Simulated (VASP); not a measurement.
# Ba3PbO (P4/mmm) in VASP: single point with r2SCAN

Aim: the single point of Ba3PbO with r2SCAN.

Everything below comes from runs of VASP 6.6.1. Logs are shortened: lines on timing, memory, paths and dates and some standing lists are left out, and cuts for length are marked.

## (1) The cell of the first run

It takes space group P4/mmm (No. 123, tetragonal). The conventional cell has a = 5.459 Å, b = 5.459 Å, c = 5.131 Å, α = 90.00°, β = 90.00°, γ = 90.00°. Ba (site symmetry mmm) has 2 O at 2.73 Å within 3.6 Å. Within 3.4 Å of Ba (site symmetry 4/mmm) lie 2 O at 2.57 Å. Within 4.9 Å of Pb (site symmetry 4/mmm) lie 12 Ba at 3.75 to 3.86 Å and 8 O at 4.64 Å. O (site symmetry 4/mmm) has 6 Ba at 2.57 to 2.73 Å within 3.4 Å.

## (2) Single point, r2SCAN (strain -0.0600 x Voigt [0, 0, 1, 0, 0, 0])

The input, POSCAR:

```
Ba3PbO
1.0
    5.4590000000      0.0000000000      0.0000000000
    0.0000000000      5.4590000000      0.0000000000
    0.0000000000      0.0000000000      5.1314600000
Ba Pb O
3 1 1
Direct
    0.0000000000      0.5000000000      0.5000000000
    0.5000000000      0.0000000000      0.5000000000
    0.5000000000      0.5000000000      0.0000000000
    0.0000000000      0.0000000000      0.0000000000
    0.5000000000      0.5000000000      0.5000000000
```

The input, INCAR.step1:

```
  PREC = Accurate
  ENCUT = 520
  ISMEAR = 0
  SIGMA = 0.15
  LREAL = False
  LASPH = True
  NELM = 100
  NBANDS = 33
  GGA = PE
  ALGO = Normal
  EDIFF = 1E-4
  LWAVE = True
  LCHARG = False
```

The input, INCAR.step2:

```
  PREC = Accurate
  ENCUT = 520
  EDIFF = 1E-7
  ISMEAR = 0
  SIGMA = 0.15
  LREAL = False
  LASPH = True
  NELM = 100
  ALGO = Normal
  ISIF = 2
  LWAVE = False
  LCHARG = False
  METAGGA = R2SCAN
  LMIXTAU = True
  NBANDS = 33
  ISTART = 1
```

The input, KPOINTS:

```
regular mesh
0
Gamma
  10 10 10
```

Potentials or basis: VASP PAW PBE potentials, release 64 (Ba_sv, Pb_d, O).

Launch:

```bash
cat potpaw_PBE.64/Ba_sv/POTCAR potpaw_PBE.64/Pb_d/POTCAR potpaw_PBE.64/O/POTCAR > POTCAR
cp INCAR.step1 INCAR
mpirun -np 1 vasp_std > vasp.out
cp INCAR.step2 INCAR
mpirun -np 1 vasp_std > vasp.out
```

OUTCAR:

```text
PREC = Accurate
   ENCUT = 520
   EDIFF = 1E-7
   ISMEAR = 0
   LREAL = False
   LASPH = True
   NELM = 100
   ISIF = 2
   METAGGA = R2SCAN
   ISTART = 1

 ion  position               nearest neighbor table
   1  0.000  0.500  0.500-   5 2.73   5 2.73   3 3.75   3 3.75   4 3.75   4 3.75   4 3.75   3 3.75
                             4 3.75   3 3.75   2 3.86   2 3.86   2 3.86   2 3.86
   2  0.500  0.000  0.500-   5 2.73   5 2.73   3 3.75   3 3.75   4 3.75   3 3.75   4 3.75   3 3.75
                             4 3.75   4 3.75   1 3.86   1 3.86   1 3.86   1 3.86
   3  0.500  0.500  0.000-   5 2.57   5 2.57   1 3.75   1 3.75   2 3.75   2 3.75   2 3.75   2 3.75
                             1 3.75   1 3.75   4 3.86   4 3.86   4 3.86   4 3.86
   4  0.000  0.000  0.000-   1 3.75   2 3.75   1 3.75   2 3.75   1 3.75   1 3.75   2 3.75   2 3.75
                             3 3.86   3 3.86   3 3.86   3 3.86
   5  0.500  0.500  0.500-   3 2.57   3 2.57   1 2.73   2 2.73   2 2.73   1 2.73

  LATTYP: Found a simple tetragonal cell.
 ALAT       =     5.4590000000
 C/A-ratio  =     0.9400000000

  Lattice vectors:

 A1 = (   5.4590000000,   0.0000000000,   0.0000000000)
 A2 = (   0.0000000000,   5.4590000000,   0.0000000000)
 A3 = (   0.0000000000,   0.0000000000,   5.1314600000)

Analysis of symmetry for initial positions (statically):
=====================================================================
 Subroutine PRICEL returns:
 Original cell was already a primitive cell.

 Routine SETGRP: Setting up the symmetry group for a
 simple tetragonal supercell.

 Subroutine GETGRP returns: Found 16 space group operations
 (whereof 16 operations were pure point group operations)
 out of a pool of 16 trial point group operations.

The static configuration has the point symmetry D_4h.

Analysis of symmetry for dynamics (positions and initial velocities):
=====================================================================
 Subroutine PRICEL returns:
 Original cell was already a primitive cell.

 Routine SETGRP: Setting up the symmetry group for a
 simple tetragonal supercell.

 Subroutine GETGRP returns: Found 16 space group operations
 (whereof 16 operations were pure point group operations)
 out of a pool of 16 trial point group operations.

The dynamic configuration has the point symmetry D_4h.

 Subroutine INISYM returns: Found 16 space group operations
 (whereof 16 operations are pure point group operations),
 and found     1 'primitive' translations

----------------------------------------------------------------------------------------

                                     Primitive cell

  volume of cell :     152.9210

  direct lattice vectors                    reciprocal lattice vectors
     5.459000000  0.000000000  0.000000000     0.183183733  0.000000000  0.000000000
     0.000000000  5.459000000  0.000000000     0.000000000  0.183183733  0.000000000
     0.000000000  0.000000000  5.131460000     0.000000000  0.000000000  0.194876312

  length of vectors
     5.459000000  5.459000000  5.131460000     0.183183733  0.183183733  0.194876312

  position of ions in fractional coordinates (direct lattice)
     0.000000000  0.500000000  0.500000000
     0.500000000  0.000000000  0.500000000
     0.500000000  0.500000000  0.000000000
     0.000000000  0.000000000  0.000000000
     0.500000000  0.500000000  0.500000000

  ion indices of the primitive-cell ions
   primitive index   ion index
                 1           1
                 2           2
                 3           3
                 4           4
                 5           5

----------------------------------------------------------------------------------------

 KPOINTS: regular mesh

Automatic generation of k-mesh.
 Grid dimensions read from file:
 generate k-points for:   10   10   10

 Generating k-lattice:

  Cartesian coordinates                     Fractional coordinates (reciprocal lattice)
     0.018318373  0.000000000  0.000000000     0.100000000  0.000000000  0.000000000
     0.000000000  0.018318373  0.000000000     0.000000000  0.100000000  0.000000000
     0.000000000  0.000000000  0.019487631     0.000000000  0.000000000  0.100000000

  Length of vectors
     0.018318373  0.018318373  0.019487631

  Shift w.r.t. Gamma in fractional coordinates (k-lattice)
     0.000000000  0.000000000  0.000000000

 Subroutine IBZKPT returns following result:
 ===========================================

 Found    126 irreducible k-points:

 Following reciprocal coordinates:
            Coordinates               Weight
  0.000000  0.000000  0.000000      1.000000
  0.100000  0.000000  0.000000      4.000000
  0.200000  0.000000  0.000000      4.000000
  0.300000  0.000000  0.000000      4.000000
  0.400000  0.000000  0.000000      4.000000
  0.500000  0.000000  0.000000      2.000000
[... 16 lines left out ...]
  0.100000  0.000000  0.100000      8.000000
  0.200000  0.000000  0.100000      8.000000
 [... further k-points ...]
   k-points           NKPTS =    126   k-points in BZ     NKDIM =    126   number of bands    NBANDS=     33
   number of dos      NEDOS =    301   number of ions     NIONS =      5
   total plane-waves  NPLWV =  70560
   dimension x,y,z NGX =    42 NGY =   42 NGZ =   40
   dimension x,y,z NGXF=    84 NGYF=   84 NGZF=   80
   ions per type =               3   1   1
   NGX,Y,Z   is equivalent  to a cutoff of  12.79, 12.79, 12.96 a.u.
   NGXF,Y,Z  is equivalent  to a cutoff of  25.58, 25.58, 25.92 a.u.
 SYSTEM =  unknown system
   PREC   = accura    normal or accurate (medium, high low for compatibility)
   ISTART =      1    job   : 0-new  1-cont  2-samecut
   ICHARG =      0    charge: 1-file 2-atom 10-const
   ISPIN  =      1    spin polarized calculation?
   LNONCOLLINEAR =      F non collinear calculations
   LSORBIT =      F    spin-orbit coupling
   LASPH  =      T    aspherical Exc in radial PAW
   ENCUT  =  520.0 eV  38.22 Ry    6.18 a.u.  10.15 10.15  9.54*2*pi/ulx,y,z
   NELM   =    100;   NELMIN=  2; NELMDL=  0     # of ELM steps
   EDIFF  = 0.1E-06   stopping-criterion for ELM
   LREAL  =      F    real-space projection
   EDIFFG = 0.1E-05   stopping-criterion for IOM
   NSW    =      0    number of steps for IOM
   IBRION =     -1    ionic relax: 0-MD 1-quasi-New 2-CG
   NFREE  =      0    steps in history (QN), initial steepest desc. (CG)
   ISIF   =      2    stress and relaxation
   ISYM   =      2    0-nonsym 1-usesym 2-fastsym
   POTIM  = 0.5000    time-step for ionic-motion
   TEBEG  =    0.0;   TEEND  =   0.0 temperature during run
   PSTRESS=    0.0 pullay stress
   NELECT =      50.0000    total number of electrons
   NUPDOWN=      -1.0000    fix difference up-down
   EMIN   =  10.00;   EMAX   =-10.00  energy-range for DOS
   EFERMI =   0.00;   METHOD = LEGACY
   ISMEAR =     0;   SIGMA  =   0.15  broadening in eV -4-tet -1-fermi 0-gaus
   EFERMI_NEDOS =   21; number of points for ismear=-14 and -15
   IALGO  =     38    algorithm
   IMIX   =      4    mixing-type and parameters
     AMIX     =   0.40;   BMIX     =  1.00
     AMIX_MAG =   1.60;   BMIX_MAG =  1.00
  volume/ion in A,a.u.               =      30.58       206.39
  Fermi-wavevector in a.u.,A,eV,Ry     =   1.127827  2.131284 17.306523  1.271994
  Thomas-Fermi vector in A             =   2.264515
   LORBIT       =      0    0 simple, 1 ext, 2 COOP (PROOUT), +10 PAW based schemes
   METAGGA = R2SCAN    functional components
   LHFCALC =     F    Hartree Fock is set to
   AEXX    =    0.0000 exact exchange contribution
   IVDW    =     0    specifies the selected vdW correction
   LEPSILON=     F    determine dielectric tensor
   LRPA    =     F    only Hartree local field effects (RPA)
 non-spin polarized calculation
 Gauss-broadening in eV      SIGMA  =   0.15
  energy-cutoff  :      520.00
  volume of cell :      152.92
 maximum number of plane-waves:      4144
 NGX is ok and might be reduce to    42
   NGX = 21   NGY = 21   NGZ = 19

 number of electron      50.0000006 magnetization

 Free energy of the ion-electron system (eV)
  ---------------------------------------------------
  ext. energy  EPLUGINS =         0.00000000
  ---------------------------------------------------
  free energy    TOTEN  =      -149.07387943 eV

  energy without entropy =     -149.07068432  energy(sigma->0) =     -149.07228187

 E-fermi :   4.3575     XC(G=0):  -9.9219

 val. band max:        4.3385072069   @ k =   0.1000   0.0000   0.0000
 cond. band min:       4.3951496918   @ k =   0.1000   0.0000   0.1000
 fundamental gap:      0.0566424849
 Fermi energy:         4.3574691758

 k-point     1 :       0.0000    0.0000    0.0000
  band No.  band energies     occupation
      1     -25.1873      2.00000
      2     -24.8793      2.00000
      3     -24.8024      2.00000
      4     -14.8548      2.00000
      5     -11.9513      2.00000
      6     -11.9475      2.00000
[... 25 lines left out ...]
     32       8.1312      0.00000
     33       8.1552      0.00000

 k-point     2 :       0.1000    0.0000    0.0000
  band No.  band energies     occupation
      1     -25.1802      2.00000
      2     -24.8836      2.00000
      3     -24.8048      2.00000
      4     -14.8756      2.00000
      5     -11.9534      2.00000
      6     -11.9500      2.00000
[... 25 lines left out ...]
     32       8.0319      0.00000
     33       8.2363      0.00000
[... 754 lines left out ...]
     32       8.1874      0.00000
     33       8.3095      0.00000

 k-point    24 :       0.2000    0.0000    0.1000
  band No.  band energies     occupation
      1     -25.1521      2.00000
      2     -24.8974      2.00000
      3     -24.8168      2.00000
      4     -14.9714      2.00000
      5     -11.9588      2.00000
      6     -11.9587      2.00000
[... 25 lines left out ...]
     32       7.9348      0.00000
     33       8.5413      0.00000

 [... further k-points ...]

------------------------ aborting loop because EDIFF is reached ----------------------------------------

  FORCE on cell =-STRESS in cart. coord.  units (eV):
  Direction    XX          YY          ZZ          XY          YZ          ZX
  --------------------------------------------------------------------------------------
  -------------------------------------------------------------------------------------
  Total        3.1115686      3.1115686      7.8038387      0.0000000     -0.0000000      0.0000000
  in kB       32.6003927     32.6003927     81.7620426      0.0000000     -0.0000000      0.0000000
  external PRESSURE =      48.9876093 kB  Pullay stress =       0.0000000 kB

 VOLUME and BASIS-vectors are now :
 -----------------------------------------------------------------------------
  energy-cutoff  :      520.00
  volume of cell :      152.92
      direct lattice vectors                 reciprocal lattice vectors
     5.459000000  0.000000000  0.000000000     0.183183733  0.000000000  0.000000000
     0.000000000  5.459000000  0.000000000     0.000000000  0.183183733  0.000000000
     0.000000000  0.000000000  5.131460000     0.000000000  0.000000000  0.194876312

 POSITION                                       TOTAL-FORCE (eV/Angst)
 -----------------------------------------------------------------------------------
      0.00000      2.72950      2.56573         0.000000      0.000000      0.000000
      2.72950      0.00000      2.56573         0.000000      0.000000      0.000000
      2.72950      2.72950      0.00000         0.000000      0.000000      0.000000
      0.00000      0.00000      0.00000         0.000000      0.000000      0.000000
      2.72950      2.72950      2.56573         0.000000      0.000000      0.000000
 -----------------------------------------------------------------------------------
    total drift:                                0.000000     -0.000000      0.000000

  FREE ENERGIE OF THE ION-ELECTRON SYSTEM (eV)
  ---------------------------------------------------
  free  energy   TOTEN  =      -149.0738794260 eV

  energy  without entropy=     -149.0706843187  energy(sigma->0) =     -149.07228187
```

Run time: 61 min. Hardware: 1 thread of Oxide Virtual Turin-like, shared host; peak memory 0.67 GiB.

Results:

| Quantity | Value |
| --- | --- |
| Free energy | -149.0739 eV |
| Pressure | 4.9 GPa |
| Band gap on the k mesh | zero (bands 25 and 26 overlap by 0.13 eV) |

Stress tensor (GPa, compression positive):
```
3.26 0.00 0.00
0.00 3.26 0.00
0.00 0.00 8.18
```

Caveat: the cell differs from its parent crystal (strain -0.0600 x Voigt [0, 0, 1, 0, 0, 0]); the cell stands under pressure; the PAW data sets were made with another functional, which shifts forces and pressure a little; spin-orbit coupling is left out, which moves the levels of the heavy elements.

The gap in the log of VASP goes by the Fermi energy; the results here count the filled bands.